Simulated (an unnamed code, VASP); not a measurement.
# RbBr in two plane-wave programs, part 2 of 2

Aim: how closely do two programs agree when they are given the same cell, functional and k mesh? The structure shown is the end of the unnamed-code relaxation below.

VASP 6.6.1 and the unnamed code.

So far: The starting structure; the unnamed code: relaxation, HSE06.

**3. VASP: single point, HSE06**

Level of this step: HSE06; plane waves and PAW (Rb_sv, Br) (VASP).

The same cell, functional, mesh and smearing now go to VASP, with its own data sets.

Lines of VASP's logs that name or quote its potential files are left out.

The run reads the wave functions of an earlier VASP run, which isn't shown here.

INCAR

```
SYSTEM = RbBr
PREC = Accurate
ENCUT = 400
EDIFF = 1E-06
NELM = 100
ISMEAR = 0
SIGMA = 0.02
LREAL = .FALSE.
ALGO = Normal
LHFCALC = .TRUE.
AEXX = 0.25
GGA = PE
HFSCREEN = 0.208
LASPH = .TRUE.
NBANDS = 14
PRECFOCK = Fast
LORBIT = 11
LWAVE = .FALSE.
LCHARG = .FALSE.
KPAR = 8
ISIF = 2
```

POSCAR

```
RbBr
1.0
    0.0000000000      3.4875772352      3.4875772352
    3.4875772352      0.0000000000      3.4875772352
    3.4875772352      3.4875772352      0.0000000000
Rb Br
1 1
Direct
    0.0000000000      0.0000000000      0.0000000000
    0.5000000000      0.5000000000      0.5000000000
```

KPOINTS

```
Automatic mesh
0
Gamma
4 4 4
0 0 0
```

Potentials, in the order of the species: Rb_sv and Br (PBE family, release 64).

The run is started by

```console
$ mpirun -np 8 vasp_std
```

Numbers of over 12 decimals in the logs are rounded to 6 here.

What it wrote:

```text
[banner, memory and clock lines left out]
running    8 mpi-ranks, on    1 nodes
 distrk:  each k-point on    1 cores,    8 groups
 distr:  one band on    1 cores,    1 groups

 POSCAR found type information on POSCAR RbBr
 POSCAR found :  2 types and       2 ions
|                                                                             |
|           W    W    AA    RRRRR   N    N  II  N    N   GGGG   !!!           |
|           W    W   A  A   R    R  NN   N  II  NN   N  G    G  !!!           |
|           W    W  A    A  R    R  N N  N  II  N N  N  G       !!!           |
|           W WW W  AAAAAA  RRRRR   N  N N  II  N  N N  G  GGG   !            |
|           WW  WW  A    A  R   R   N   NN  II  N   NN  G    G                |
|           W    W  A    A  R    R  N    N  II  N    N   GGGG   !!!           |
|                                                                             |
|     For optimal performance we recommend to set                             |
|       NCORE = 2 up to number-of-cores-per-socket                            |
|     NCORE specifies how many cores store one orbital (NPAR=cpu/NCORE).      |
|     This setting can greatly improve the performance of VASP for DFT.       |
|     The default, NCORE=1 might be grossly inefficient on modern             |
|     multi-core architectures or massively parallel machines. Do your        |
|     Unfortunately you need to use the default for GW and RPA                |
|     calculations (for HF NCORE is supported but not extensively tested      |
|     yet).                                                                   |
|                                                                             |

 LDA part: xc-table for (Slater+PW92), standard interpolation
 found WAVECAR, reading the header
 POSCAR, INCAR and KPOINTS ok, starting setup
 FFT: planning ... GRIDC
 FFT: planning ... GRID_SOFT
 FFT: planning ... GRID
 reading WAVECAR
 the WAVECAR file was read successfully
 initial charge from wavefunction
 entering main loop
       N       E                     dE             d eps       ncg     rms          rms(c)
DAV:   1    -0.707388848525E+01   -0.70739E+01   -0.14520E-01   242   0.342E+00    0.900E-01
DAV:   2    -0.707548058898E+01   -0.15921E-02   -0.56679E-03   312   0.519E-01    0.575E-01
DAV:   3    -0.707525358307E+01    0.22701E-03   -0.62085E-04   348   0.135E-01    0.350E-01
DAV:   4    -0.707521791574E+01    0.35667E-04   -0.12595E-04   312   0.693E-02    0.213E-01
DAV:   5    -0.707521660748E+01    0.13083E-05   -0.29865E-05   296   0.394E-02    0.131E-01
DAV:   6    -0.707521823234E+01   -0.16249E-05   -0.76481E-06   306   0.229E-02    0.805E-02
DAV:   7    -0.707521946534E+01   -0.12330E-05   -0.28338E-06   272   0.144E-02    0.494E-02
DAV:   8    -0.707522020491E+01   -0.73956E-06   -0.11184E-06   196   0.953E-03
   1 F= -.70752202E+01 E0= -.70752202E+01  d E =-.137637E-41
```

Parts of OUTCAR (step 3):

```text
ion  position               nearest neighbor table
   1  0.000  0.000  0.000-   2 3.49   2 3.49   2 3.49   2 3.49   2 3.49   2 3.49
   2  0.500  0.500  0.500-   1 3.49   1 3.49   1 3.49   1 3.49   1 3.49   1 3.49

  LATTYP: Found a face centered cubic cell.
 ALAT       =     6.9751544704

 Subroutine GETGRP returns: Found 48 space group operations
 (whereof 48 operations were pure point group operations)

The static configuration has the point symmetry O_h .

 Found      8 irreducible k-points:

   k-points           NKPTS =      8   k-points in BZ     NKDIM =     64   number of bands    NBANDS=     14

   dimension x,y,z NGX =    32 NGY =   32 NGZ =   32
   dimension x,y,z NGXF=    64 NGYF=   64 NGZF=   64

   ENCUT  =  400.0 eV  29.40 Ry    5.42 a.u.   8.04  8.04  8.04*2*pi/ulx,y,z

   NELECT =      16.0000    total number of electrons

 k-points in reciprocal lattice and weights: Automatic mesh
   0.00000000  0.00000000  0.00000000       0.016
   0.25000000  0.00000000  0.00000000       0.125
   0.50000000  0.00000000  0.00000000       0.062
   0.25000000  0.25000000  0.00000000       0.094
   0.50000000  0.25000000  0.00000000       0.375
  -0.25000000  0.25000000  0.00000000       0.188
   0.50000000  0.50000000  0.00000000       0.047
  -0.25000000  0.50000000  0.25000000       0.094

  exchange ACFDT corr.  =         0.00000000  see jH, gK, PRB 81, 115126

 average (electrostatic) potential at core
       1 -34.5418       2 -61.2949

 E-fermi :  -2.6257

 k-point     1 :       0.0000    0.0000    0.0000
  band No.  band energies     occupation
    ...
      4     -11.9307      2.00000
      5     -11.9307      2.00000
      6      -2.8142      2.00000
      7      -2.8142      2.00000
      8      -2.8142      2.00000
      9       2.5663      0.00000
     10       5.7010      0.00000
     11       5.7010      0.00000
     12       5.7010      0.00000
     13       6.6410      0.00000
    ...

 k-point     2 :       0.2500    0.0000    0.0000
  band No.  band energies     occupation
    ...
      4     -11.9327      2.00000
      5     -11.9079      2.00000
      6      -3.3290      2.00000
      7      -2.9802      2.00000
      8      -2.9802      2.00000
      9       3.7913      0.00000
     10       5.4923      0.00000
     11       6.4191      0.00000
     12       6.4191      0.00000
     13       7.4728      0.00000
    ...

 k-point     3 :       0.5000    0.0000    0.0000
  band No.  band energies     occupation
    ...
      4     -11.9347      2.00000
      5     -11.8852      2.00000
      6      -3.7430      2.00000
      7      -3.1354      2.00000
      8      -3.1354      2.00000
      9       4.9972      0.00000
     10       5.9601      0.00000
     11       7.9219      0.00000
     12       7.9219      0.00000
     13       8.4497      0.00000
    ...

  Total       -0.0049943     -0.0049943     -0.0049943     -0.0000000      0.0000000     -0.0000000
  in kB       -0.0943149     -0.0943149     -0.0943149     -0.0000000      0.0000000     -0.0000000
  external PRESSURE =      -0.0943149 kB  Pullay stress =       0.0000000 kB

  energy-cutoff  :      400.00
  volume of cell :       84.84
      direct lattice vectors                 reciprocal lattice vectors
     0.000000000  3.487577235  3.487577235    -0.143366001  0.143366001  0.143366001
     3.487577235  0.000000000  3.487577235     0.143366001 -0.143366001  0.143366001
     3.487577235  3.487577235  0.000000000     0.143366001  0.143366001 -0.143366001

 POSITION                                       TOTAL-FORCE (eV/Angst)
 -----------------------------------------------------------------------------------
      0.00000      0.00000      0.00000         0.000000      0.000000     -0.000000
      3.48758      3.48758      3.48758         0.000000      0.000000      0.000000
 -----------------------------------------------------------------------------------
    total drift:                               -0.000000     -0.000000     -0.000000

  FREE ENERGIE OF THE ION-ELECTRON SYSTEM (eV)
  ---------------------------------------------------
  free  energy   TOTEN  =        -7.0752202049 eV

  energy  without entropy=       -7.0752202049  energy(sigma->0) =       -7.07522020

 total charge
# of ion       s       p       d       tot
------------------------------------------
    1        1.941   5.416   0.016   7.373
    2        1.594   3.330   0.001   4.924
--------------------------------------------------
tot          3.535   8.746   0.017  12.297

[... 3 further parts left out ...]
```

The k-mesh is coarse for exact exchange; levels may shift by about 0.1 eV on a finer one.

**4. Comparison**

Known differences besides the potentials themselves: exact exchange at q = 0 is treated differently, which shows on coarse meshes; VASP keeps PBE cores, the unnamed code makes them for the functional; the cutoff is 420 eV in the unnamed code and 400 eV in VASP; the unnamed code's pressure holds a Pulay correction, VASP's none; VASP takes a coarser grid for exact exchange (PRECFOCK = Fast). Total energies have different zeros and are not compared.

The two programs side by side:

```csv
quantity,unnamed code,VASP,difference
pressure (GPa),0.00,-0.01,+0.01
gap on the k mesh (eV),5.382,5.380,+0.001
```

A gap on the mesh is an upper bound, since the band edges may lie between its points.

**5. What came out**

```
difference in gap on the k mesh (single point, HSE06) : 0.0011 eV
```

The difference in gap on the k mesh is 0.0011 eV (single point, HSE06), within the 0.08 eV picked in this series as the mark of a large difference. 1 further pair of this series is not shown here. How closely two codes agree says nothing of how well the functional describes the real material.

[Lines on the potential files, build, host, timing and source positions are cut from VASP's logs without a mark.]

[Logs are printed without paths, hosts, clocks, repeated set-up lines and the standing remarks that a program may print on its own settings, such as how far it seeks lower states.]

[Hosts, paths, dates, database ids (printed as entryN), source tags and the programs' standing remarks are cut or masked in the printed files.]

[VASP runs that did not converge can be left out without a line of their own.]
